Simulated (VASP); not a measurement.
# TaTi3 (Pm-3m) in VASP: further runs

Aim: see how the results for TaTi3 move with the level of theory and the settings. Levels: PBEsol+D3(BJ), LDA, PBEsol. Tasks: single point.

Program: VASP 6.6.1. These are calculated values, not measurements. Logs are shortened: lines on timing, memory, paths and dates and some standing lists are left out, and cuts for length are marked.

## 1. Starting point

Symmetry: Pm-3m, No. 221, cubic system. The conventional cell has a = 4.015 Å, b = 4.015 Å, c = 4.015 Å, α = 90.00°, β = 90.00°, γ = 90.00°. Ti (site symmetry 4/mmm) has 8 Ti at 2.84 Å and 4 Ta at 2.84 Å as nearest neighbours. Ta (site symmetry m-3m) is surrounded by 12 Ti at 2.84 Å.

The cell comes from a database or a generator and needn't be the stable form of this composition.

## 2. Single point, PBEsol+D3(BJ)

File INCAR:

```
SYSTEM = TaTi3
PREC = Accurate ; ENCUT = 520
EDIFF = 1E-7 ; ISMEAR = -1
SIGMA = 0.05 ; LREAL = .FALSE.
LASPH = .TRUE. ; NELM = 100
ALGO = Normal ; ISIF = 2
LWAVE = .FALSE. ; LCHARG = .FALSE.
GGA = PS ; IVDW = 12
NBANDS = 32
```

File KPOINTS:

```
regular mesh
0
G
  6 6 6
  0 0 0
```

File POSCAR:

```
TaTi3
1.0
    4.0153519808      0.0000000000      0.0000000000
    0.0000000000      4.0153519808      0.0000000000
    0.0000000000      0.0000000000      4.0153519808
Ti Ta
3 1
Direct
    0.0000000000      0.5000000000      0.5000000000
    0.5000000000      0.0000000000      0.5000000000
    0.5000000000      0.5000000000      0.0000000000
    0.0000000000      0.0000000000      0.0000000000
```

Potentials or basis: VASP PAW PBE potentials, release 64 (Ti_sv, Ta_pv).

On the command line:

```bash
> cat potpaw_PBE.64/Ti_sv/POTCAR potpaw_PBE.64/Ta_pv/POTCAR > POTCAR
> mpirun -np 1 vasp_std > vasp.out
```

OUTCAR:

```text
SYSTEM = TaTi3
   PREC = Accurate
   ENCUT = 520
   EDIFF = 1E-7
   ISMEAR = -1
   LREAL = .FALSE.
   LASPH = .TRUE.
   NELM = 100
   ISIF = 2
   GGA = PS
   IVDW = 12
 IVDW          = 12

 ion  position               nearest neighbor table
   1  0.000  0.500  0.500-   2 2.84   3 2.84   4 2.84   3 2.84   4 2.84   2 2.84   4 2.84   4 2.84
                             2 2.84   3 2.84   3 2.84   2 2.84
   2  0.500  0.000  0.500-   1 2.84   3 2.84   4 2.84   3 2.84   4 2.84   1 2.84   3 2.84   3 2.84
                             1 2.84   4 2.84   4 2.84   1 2.84
   3  0.500  0.500  0.000-   1 2.84   2 2.84   4 2.84   1 2.84   2 2.84   2 2.84   4 2.84   2 2.84
                             1 2.84   4 2.84   1 2.84   4 2.84
   4  0.000  0.000  0.000-   1 2.84   2 2.84   3 2.84   1 2.84   2 2.84   1 2.84   3 2.84   1 2.84
                             2 2.84   3 2.84   2 2.84   3 2.84

  LATTYP: Found a simple cubic cell.
 ALAT       =     4.0153519808

  Lattice vectors:

 A1 = (   4.0153519808,   0.0000000000,   0.0000000000)
 A2 = (   0.0000000000,   4.0153519808,   0.0000000000)
 A3 = (   0.0000000000,   0.0000000000,   4.0153519808)

Analysis of symmetry for initial positions (statically):
=====================================================================
 Subroutine PRICEL returns:
 Original cell was already a primitive cell.

 Routine SETGRP: Setting up the symmetry group for a
 simple cubic supercell.

 Subroutine GETGRP returns: Found 48 space group operations
 (whereof 48 operations were pure point group operations)
 out of a pool of 48 trial point group operations.

The static configuration has the point symmetry O_h .

Analysis of symmetry for dynamics (positions and initial velocities):
=====================================================================
 Subroutine PRICEL returns:
 Original cell was already a primitive cell.

 Routine SETGRP: Setting up the symmetry group for a
 simple cubic supercell.

 Subroutine GETGRP returns: Found 48 space group operations
 (whereof 48 operations were pure point group operations)
 out of a pool of 48 trial point group operations.

The dynamic configuration has the point symmetry O_h .

 Subroutine INISYM returns: Found 48 space group operations
 (whereof 48 operations are pure point group operations),
 and found     1 'primitive' translations

----------------------------------------------------------------------------------------

                                     Primitive cell

  volume of cell :      64.7397

  direct lattice vectors                    reciprocal lattice vectors
     4.015351981  0.000000000  0.000000000     0.249044170  0.000000000  0.000000000
     0.000000000  4.015351981  0.000000000     0.000000000  0.249044170  0.000000000
     0.000000000  0.000000000  4.015351981     0.000000000  0.000000000  0.249044170

  length of vectors
     4.015351981  4.015351981  4.015351981     0.249044170  0.249044170  0.249044170

  position of ions in fractional coordinates (direct lattice)
     0.000000000  0.500000000  0.500000000
     0.500000000  0.000000000  0.500000000
     0.500000000  0.500000000  0.000000000
     0.000000000  0.000000000  0.000000000

  ion indices of the primitive-cell ions
   primitive index   ion index
                 1           1
                 2           2
                 3           3
                 4           4

----------------------------------------------------------------------------------------

 KPOINTS: regular mesh

Automatic generation of k-mesh.
 Grid dimensions read from file:
 generate k-points for:    6    6    6

 Generating k-lattice:

  Cartesian coordinates                     Fractional coordinates (reciprocal lattice)
     0.041507362  0.000000000  0.000000000     0.166666667  0.000000000  0.000000000
     0.000000000  0.041507362  0.000000000     0.000000000  0.166666667  0.000000000
     0.000000000  0.000000000  0.041507362     0.000000000  0.000000000  0.166666667

  Length of vectors
     0.041507362  0.041507362  0.041507362

  Shift w.r.t. Gamma in fractional coordinates (k-lattice)
     0.000000000  0.000000000  0.000000000

 Subroutine IBZKPT returns following result:
 ===========================================

 Found     20 irreducible k-points:

 Following reciprocal coordinates:
            Coordinates               Weight
  0.000000  0.000000  0.000000      1.000000
  0.166667  0.000000  0.000000      6.000000
  0.333333  0.000000  0.000000      6.000000
  0.500000  0.000000  0.000000      3.000000
  0.166667  0.166667  0.000000     12.000000
  0.333333  0.166667  0.000000     24.000000
[... 12 lines left out ...]
  0.500000  0.500000  0.333333      6.000000
  0.500000  0.500000  0.500000      1.000000
   k-points           NKPTS =     20   k-points in BZ     NKDIM =     20   number of bands    NBANDS=     32
   number of dos      NEDOS =    301   number of ions     NIONS =      4
   total plane-waves  NPLWV =  27000
   dimension x,y,z NGX =    30 NGY =   30 NGZ =   30
   dimension x,y,z NGXF=    60 NGYF=   60 NGZF=   60
   ions per type =               3   1
   NGX,Y,Z   is equivalent  to a cutoff of  12.42, 12.42, 12.42 a.u.
   NGXF,Y,Z  is equivalent  to a cutoff of  24.84, 24.84, 24.84 a.u.
 SYSTEM =  TaTi3
   PREC   = accura    normal or accurate (medium, high low for compatibility)
   ISTART =      0    job   : 0-new  1-cont  2-samecut
   ICHARG =      2    charge: 1-file 2-atom 10-const
   ISPIN  =      1    spin polarized calculation?
   LNONCOLLINEAR =      F non collinear calculations
   LSORBIT =      F    spin-orbit coupling
   LASPH  =      T    aspherical Exc in radial PAW
   ENCUT  =  520.0 eV  38.22 Ry    6.18 a.u.   7.47  7.47  7.47*2*pi/ulx,y,z
   NELM   =    100;   NELMIN=  2; NELMDL= -5     # of ELM steps
   EDIFF  = 0.1E-06   stopping-criterion for ELM
   LREAL  =      F    real-space projection
   EDIFFG = 0.1E-05   stopping-criterion for IOM
   NSW    =      0    number of steps for IOM
   IBRION =     -1    ionic relax: 0-MD 1-quasi-New 2-CG
   NFREE  =      0    steps in history (QN), initial steepest desc. (CG)
   ISIF   =      2    stress and relaxation
   ISYM   =      2    0-nonsym 1-usesym 2-fastsym
   POTIM  = 0.5000    time-step for ionic-motion
   TEBEG  =    0.0;   TEEND  =   0.0 temperature during run
   PSTRESS=    0.0 pullay stress
   NELECT =      47.0000    total number of electrons
   NUPDOWN=      -1.0000    fix difference up-down
   EMIN   =  10.00;   EMAX   =-10.00  energy-range for DOS
   EFERMI =   0.00;   METHOD = LEGACY
   ISMEAR =    -1;   SIGMA  =   0.05  broadening in eV -4-tet -1-fermi 0-gaus
   EFERMI_NEDOS =   21; number of points for ismear=-14 and -15
   IALGO  =     38    algorithm
   IMIX   =      4    mixing-type and parameters
     AMIX     =   0.40;   BMIX     =  1.00
     AMIX_MAG =   1.60;   BMIX_MAG =  1.00
  volume/ion in A,a.u.               =      16.18       109.22
  Fermi-wavevector in a.u.,A,eV,Ry     =   1.471354  2.780456 29.455014  2.164882
  Thomas-Fermi vector in A             =   2.586500
   LORBIT       =      0    0 simple, 1 ext, 2 COOP (PROOUT), +10 PAW based schemes
   GGA     = PS    functional components
   LHFCALC =     F    Hartree Fock is set to
   AEXX    =    0.0000 exact exchange contribution
   IVDW    =    12    specifies the selected vdW correction
   LEPSILON=     F    determine dielectric tensor
   LRPA    =     F    only Hartree local field effects (RPA)
 non-spin polarized calculation
  energy-cutoff  :      520.00
  volume of cell :       64.74
 maximum number of plane-waves:      1775
 NGX is ok and might be reduce to    30
   NGX = 15   NGY = 15   NGZ = 15

 number of electron      46.9999988 magnetization

 Free energy of the ion-electron system (eV)
  ---------------------------------------------------
  ext. energy  EPLUGINS =         0.00000000
  ---------------------------------------------------
  free energy    TOTEN  =       -37.16331370 eV

  energy without entropy =      -37.12373609  energy(sigma->0) =      -37.14352489

 E-fermi :   8.3292     XC(G=0): -12.3258

 val. band max:        8.2872293173   @ k =   0.3333   0.3333   0.1667
 cond. band min:       8.4122176650   @ k =   0.5000   0.5000   0.1667
 fundamental gap:      0.1249883477
 Fermi energy:         8.3292246978

 k-point     1 :       0.0000    0.0000    0.0000
  band No.  band energies     occupation
      1     -48.0281      2.00000
      2     -47.8625      2.00000
      3     -47.8625      2.00000
      4     -25.5931      2.00000
      5     -25.5931      2.00000
      6     -25.5931      2.00000
[... 24 lines left out ...]
     31      12.1420      0.00000
     32      12.5005      0.00000

 k-point     2 :       0.1667    0.0000    0.0000
  band No.  band energies     occupation
      1     -48.0185      2.00000
      2     -47.8723      2.00000
      3     -47.8623      2.00000
      4     -25.5757      2.00000
      5     -25.5757      2.00000
      6     -25.5681      2.00000
[... 24 lines left out ...]
     31      11.8450      0.00000
     32      12.5560      0.00000

 k-point     3 :       0.3333    0.0000    0.0000
  band No.  band energies     occupation
      1     -47.9936      2.00000
      2     -47.8976      2.00000
      3     -47.8620      2.00000
      4     -25.5389      2.00000
      5     -25.5389      2.00000
      6     -25.5148      2.00000
[... 24 lines left out ...]
     31      11.4041      0.00000
     32      11.5369      0.00000

 k-point     4 :       0.5000    0.0000    0.0000
  band No.  band energies     occupation
      1     -47.9737      2.00000
      2     -47.9177      2.00000
      3     -47.8618      2.00000
      4     -25.5194      2.00000
      5     -25.5194      2.00000
      6     -25.4864      2.00000
[... 514 lines left out ...]
     31       9.4347      0.00000
     32      12.0757      0.00000

 k-point    19 :       0.5000    0.5000    0.3333
  band No.  band energies     occupation
      1     -47.9166      2.00000
      2     -47.9166      2.00000
      3     -47.9166      2.00000
      4     -25.6545      2.00000
      5     -25.6545      2.00000
      6     -25.6329      2.00000
[... 24 lines left out ...]
     31       9.1606      0.00000
     32      11.9305      0.00000

 k-point    20 :       0.5000    0.5000    0.5000
  band No.  band energies     occupation
      1     -47.9164      2.00000
      2     -47.9164      2.00000
      3     -47.9164      2.00000
      4     -25.6802      2.00000
      5     -25.6802      2.00000
      6     -25.6802      2.00000
[... 24 lines left out ...]
     31       9.2861      0.00000
     32      12.1729      0.00000

------------------------ aborting loop because EDIFF is reached ----------------------------------------

 Edisp (eV)   -2.73824

 E8    (eV) :    -1.9494

  FORCE on cell =-STRESS in cart. coord.  units (eV):
  Direction    XX          YY          ZZ          XY          YZ          ZX
  --------------------------------------------------------------------------------------
  -------------------------------------------------------------------------------------
  Total      -0.09683    -0.09683    -0.09683    -0.00000     0.00000    -0.00000
  in kB      -2.39633    -2.39633    -2.39633    -0.00000     0.00000    -0.00000
  external pressure =       -2.40 kB  Pullay stress =        0.00 kB

 VOLUME and BASIS-vectors are now :
 -----------------------------------------------------------------------------
  energy-cutoff  :      520.00
  volume of cell :       64.74
      direct lattice vectors                 reciprocal lattice vectors
     4.015351981  0.000000000  0.000000000     0.249044170  0.000000000  0.000000000
     0.000000000  4.015351981  0.000000000     0.000000000  0.249044170  0.000000000
     0.000000000  0.000000000  4.015351981     0.000000000  0.000000000  0.249044170

 POSITION                                       TOTAL-FORCE (eV/Angst)
 -----------------------------------------------------------------------------------
      0.00000      2.00768      2.00768         0.000000      0.000000      0.000000
      2.00768      0.00000      2.00768         0.000000      0.000000      0.000000
      2.00768      2.00768      0.00000         0.000000      0.000000      0.000000
      0.00000      0.00000      0.00000         0.000000      0.000000      0.000000
 -----------------------------------------------------------------------------------
    total drift:                                0.000000      0.000000     -0.000000

  FREE ENERGIE OF THE ION-ELECTRON SYSTEM (eV)
  ---------------------------------------------------
  free  energy   TOTEN  =       -39.9015507609 eV

  energy  without entropy=      -39.8619731484  energy(sigma->0) =      -39.88176195
```

Wall time 21 s (1 thread of Intel Xeon 6975P-C (Granite Rapids), shared host); peak memory 0.2 GiB.

Results:

```
Free energy                : -39.9016 eV
Pressure                   : -0.2 GPa
Band gap on the k mesh     : none (metal or under the smearing width)
Dispersion energy per atom : -0.685 eV
```

Caveat: the PAW data sets were made with another functional, which shifts forces and pressure a little; pairwise dispersion overbinds metals, which lowers pressure and volume. The run has no spin-orbit coupling, so splittings on Ta are missing.

## 3. Single point, LDA

This run uses another cell than the first one, of 16.37 Å³/atom, 1.011 times its volume.

File INCAR:

```
  PREC = Accurate
  ENCUT = 520
  EDIFF = 1E-6
  ISMEAR = -1
  SIGMA = 0.05
  LREAL = F
  LASPH = T
  NELM = 60
  ALGO = Normal
  ISIF = 2
  LWAVE = F
  LCHARG = T
  LELF = T
  LVHAR = T
  NBANDS = 32
```

File KPOINTS:

```
Automatic mesh
0
Gamma
  6 6 6
```

File POSCAR:

```
TaTi3
1.0
    4.0305712379      0.0000000000      0.0000000000
    0.0000000000      4.0305712379      0.0000000000
    0.0000000000      0.0000000000      4.0305712379
Ti Ta
3 1
Direct
    0.0000000000      0.5000000000      0.5000000000
    0.5000000000      0.0000000000      0.5000000000
    0.5000000000      0.5000000000      0.0000000000
    0.0000000000      0.0000000000      0.0000000000
```

Potentials or basis: VASP PAW LDA potentials, release 64 (Ti_sv, Ta_pv).

On the command line:

```bash
> cat potpaw_LDA.64/Ti_sv/POTCAR potpaw_LDA.64/Ta_pv/POTCAR > POTCAR
> mpirun -np 1 vasp_std > vasp.out
```

OUTCAR:

```text
PREC = Accurate
   ENCUT = 520
   EDIFF = 1E-6
   ISMEAR = -1
   LREAL = F
   LASPH = T
   NELM = 60
   ISIF = 2

 ion  position               nearest neighbor table
   1  0.000  0.500  0.500-   2 2.85   3 2.85   4 2.85   3 2.85   4 2.85   2 2.85   4 2.85   4 2.85
                             2 2.85   3 2.85   3 2.85   2 2.85
   2  0.500  0.000  0.500-   1 2.85   3 2.85   4 2.85   3 2.85   4 2.85   1 2.85   3 2.85   3 2.85
                             1 2.85   4 2.85   4 2.85   1 2.85
   3  0.500  0.500  0.000-   1 2.85   2 2.85   4 2.85   1 2.85   2 2.85   2 2.85   4 2.85   2 2.85
                             1 2.85   4 2.85   1 2.85   4 2.85
[... 898 lines left out ...]
  -------------------------------------------------------------------------------------
  Total        0.0038464      0.0038464      0.0038464     -0.0000000     -0.0000000     -0.0000000
  in kB        0.0941165      0.0941165      0.0941165     -0.0000000     -0.0000000     -0.0000000
  external PRESSURE =       0.0941165 kB  Pullay stress =       0.0000000 kB

 VOLUME and BASIS-vectors are now :
 -----------------------------------------------------------------------------
  energy-cutoff  :      520.00
  volume of cell :       65.48
      direct lattice vectors                 reciprocal lattice vectors
     4.030571238  0.000000000  0.000000000     0.248103790  0.000000000  0.000000000
     0.000000000  4.030571238  0.000000000     0.000000000  0.248103790  0.000000000
     0.000000000  0.000000000  4.030571238     0.000000000  0.000000000  0.248103790

 POSITION                                       TOTAL-FORCE (eV/Angst)
 -----------------------------------------------------------------------------------
      0.00000      2.01529      2.01529         0.000000      0.000000      0.000000
      2.01529      0.00000      2.01529         0.000000      0.000000      0.000000
      2.01529      2.01529      0.00000         0.000000      0.000000      0.000000
      0.00000      0.00000      0.00000         0.000000      0.000000      0.000000
 -----------------------------------------------------------------------------------
    total drift:                                0.000000      0.000000     -0.000000

  FREE ENERGIE OF THE ION-ELECTRON SYSTEM (eV)
  ---------------------------------------------------
  free  energy   TOTEN  =       -38.1410216023 eV

  energy  without entropy=      -38.0984888856  energy(sigma->0) =      -38.11975524
```

stdout:

```text
POSCAR found type information on POSCAR TiTa
 POSCAR found :  2 types and       4 ions
 scaLAPACK will be used
 LDA part: xc-table for (Slater(with rela. corr.)+CA(PZ))
 , standard interpolation
 POSCAR, INCAR and KPOINTS ok, starting setup
 FFT: planning ... GRIDC
 FFT: planning ... GRID_SOFT
 FFT: planning ... GRID
 WAVECAR not read
 entering main loop
```

Wall time 19 s (1 thread of Intel Xeon 6975P-C (Granite Rapids), shared host); peak memory 0.17 GiB.

Results:

* Free energy: -38.1410 eV
* Pressure: 0.0 GPa
* Band gap on the k mesh: none (metal or under the smearing width)

## 4. Single point, PBEsol

This run uses another cell than the first one, of 16.94 Å³/atom, 1.046 times its volume.

File INCAR:

```
PREC = Accurate
ENCUT = 520
EDIFF = 1E-6
ISMEAR = -1
SIGMA = 0.05
LREAL = False
LASPH = True
NELM = 80
ALGO = Normal
ISIF = 2
LWAVE = False
LCHARG = False
GGA = PS
NBANDS = 32
```

File KPOINTS:

```
regular mesh
0
Gamma
  6 6 6
```

File POSCAR:

```
TaTi3
1.0
    4.0766308651      0.0000000000      0.0000000000
    0.0000000000      4.0766308651      0.0000000000
    0.0000000000      0.0000000000      4.0766308651
Ti Ta
3 1
Direct
    0.0000000000      0.5000000000      0.5000000000
    0.5000000000      0.0000000000      0.5000000000
    0.5000000000      0.5000000000      0.0000000000
    0.0000000000      0.0000000000      0.0000000000
```

Potentials or basis: VASP PAW PBE potentials, release 64 (Ti_sv, Ta_pv).

On the command line:

```bash
> cat potpaw_PBE.64/Ti_sv/POTCAR potpaw_PBE.64/Ta_pv/POTCAR > POTCAR
> mpirun -np 1 vasp_std > vasp.out
```

Wall time 20 s (1 thread of Intel Xeon 6975P-C (Granite Rapids), shared host); peak memory 0.18 GiB.

Results (log left out):

```yaml
Free_energy: -37.2227 eV
Pressure: -0.2 GPa
Band_gap_on_the_k_mesh: none (metal or under the smearing width)
```

Levels at points of the mesh, in eV from the Fermi level:
```
           k point  band 20  band 21  band 22  band 23  band 24  band 25  band 26  band 27
(0.00, 0.00, 0.00)    -2.31    -2.31    -2.31     0.77     0.77     0.77     2.65     2.65
(0.50, 0.00, 0.00)    -1.25    -0.87    -0.87    -0.71    -0.41    -0.41     1.05     1.08
(0.50, 0.50, 0.00)    -0.84    -0.84    -0.64    -0.46    -0.32    -0.28    -0.15    -0.15
(0.50, 0.50, 0.50)     0.47     0.47     0.62     0.64     0.64     0.64     0.66     0.66
```

Caveat: the PAW data sets were made with another functional, which shifts forces and pressure a little.

## 5. Summary

| level | potentials or basis | cell | gap on the mesh (eV) | pressure (GPa) |
| --- | --- | --- | --- | --- |
| PBEsol+D3(BJ) | VASP PAW PBE potentials, release 64 (Ti_sv, Ta_pv) | Pm-3m, 16.18 Å³/atom | none | -0.2 |
| LDA | VASP PAW LDA potentials, release 64 (Ti_sv, Ta_pv) | Pm-3m, 16.37 Å³/atom | none | 0.0 |
| PBEsol | VASP PAW PBE potentials, release 64 (Ti_sv, Ta_pv) | Pm-3m, 16.94 Å³/atom | none | -0.2 |

Alike in all rows: task single point; no spin polarisation; k mesh 6 × 6 × 6; cutoff (eV) 520; smearing fermi-dirac 0.05 eV.

Caveats: the PAW data sets were made with another functional, which shifts forces and pressure a little (some runs); pairwise dispersion overbinds metals, which lowers pressure and volume (some runs).

Absolute energies hang on the potentials; compare differences alone.
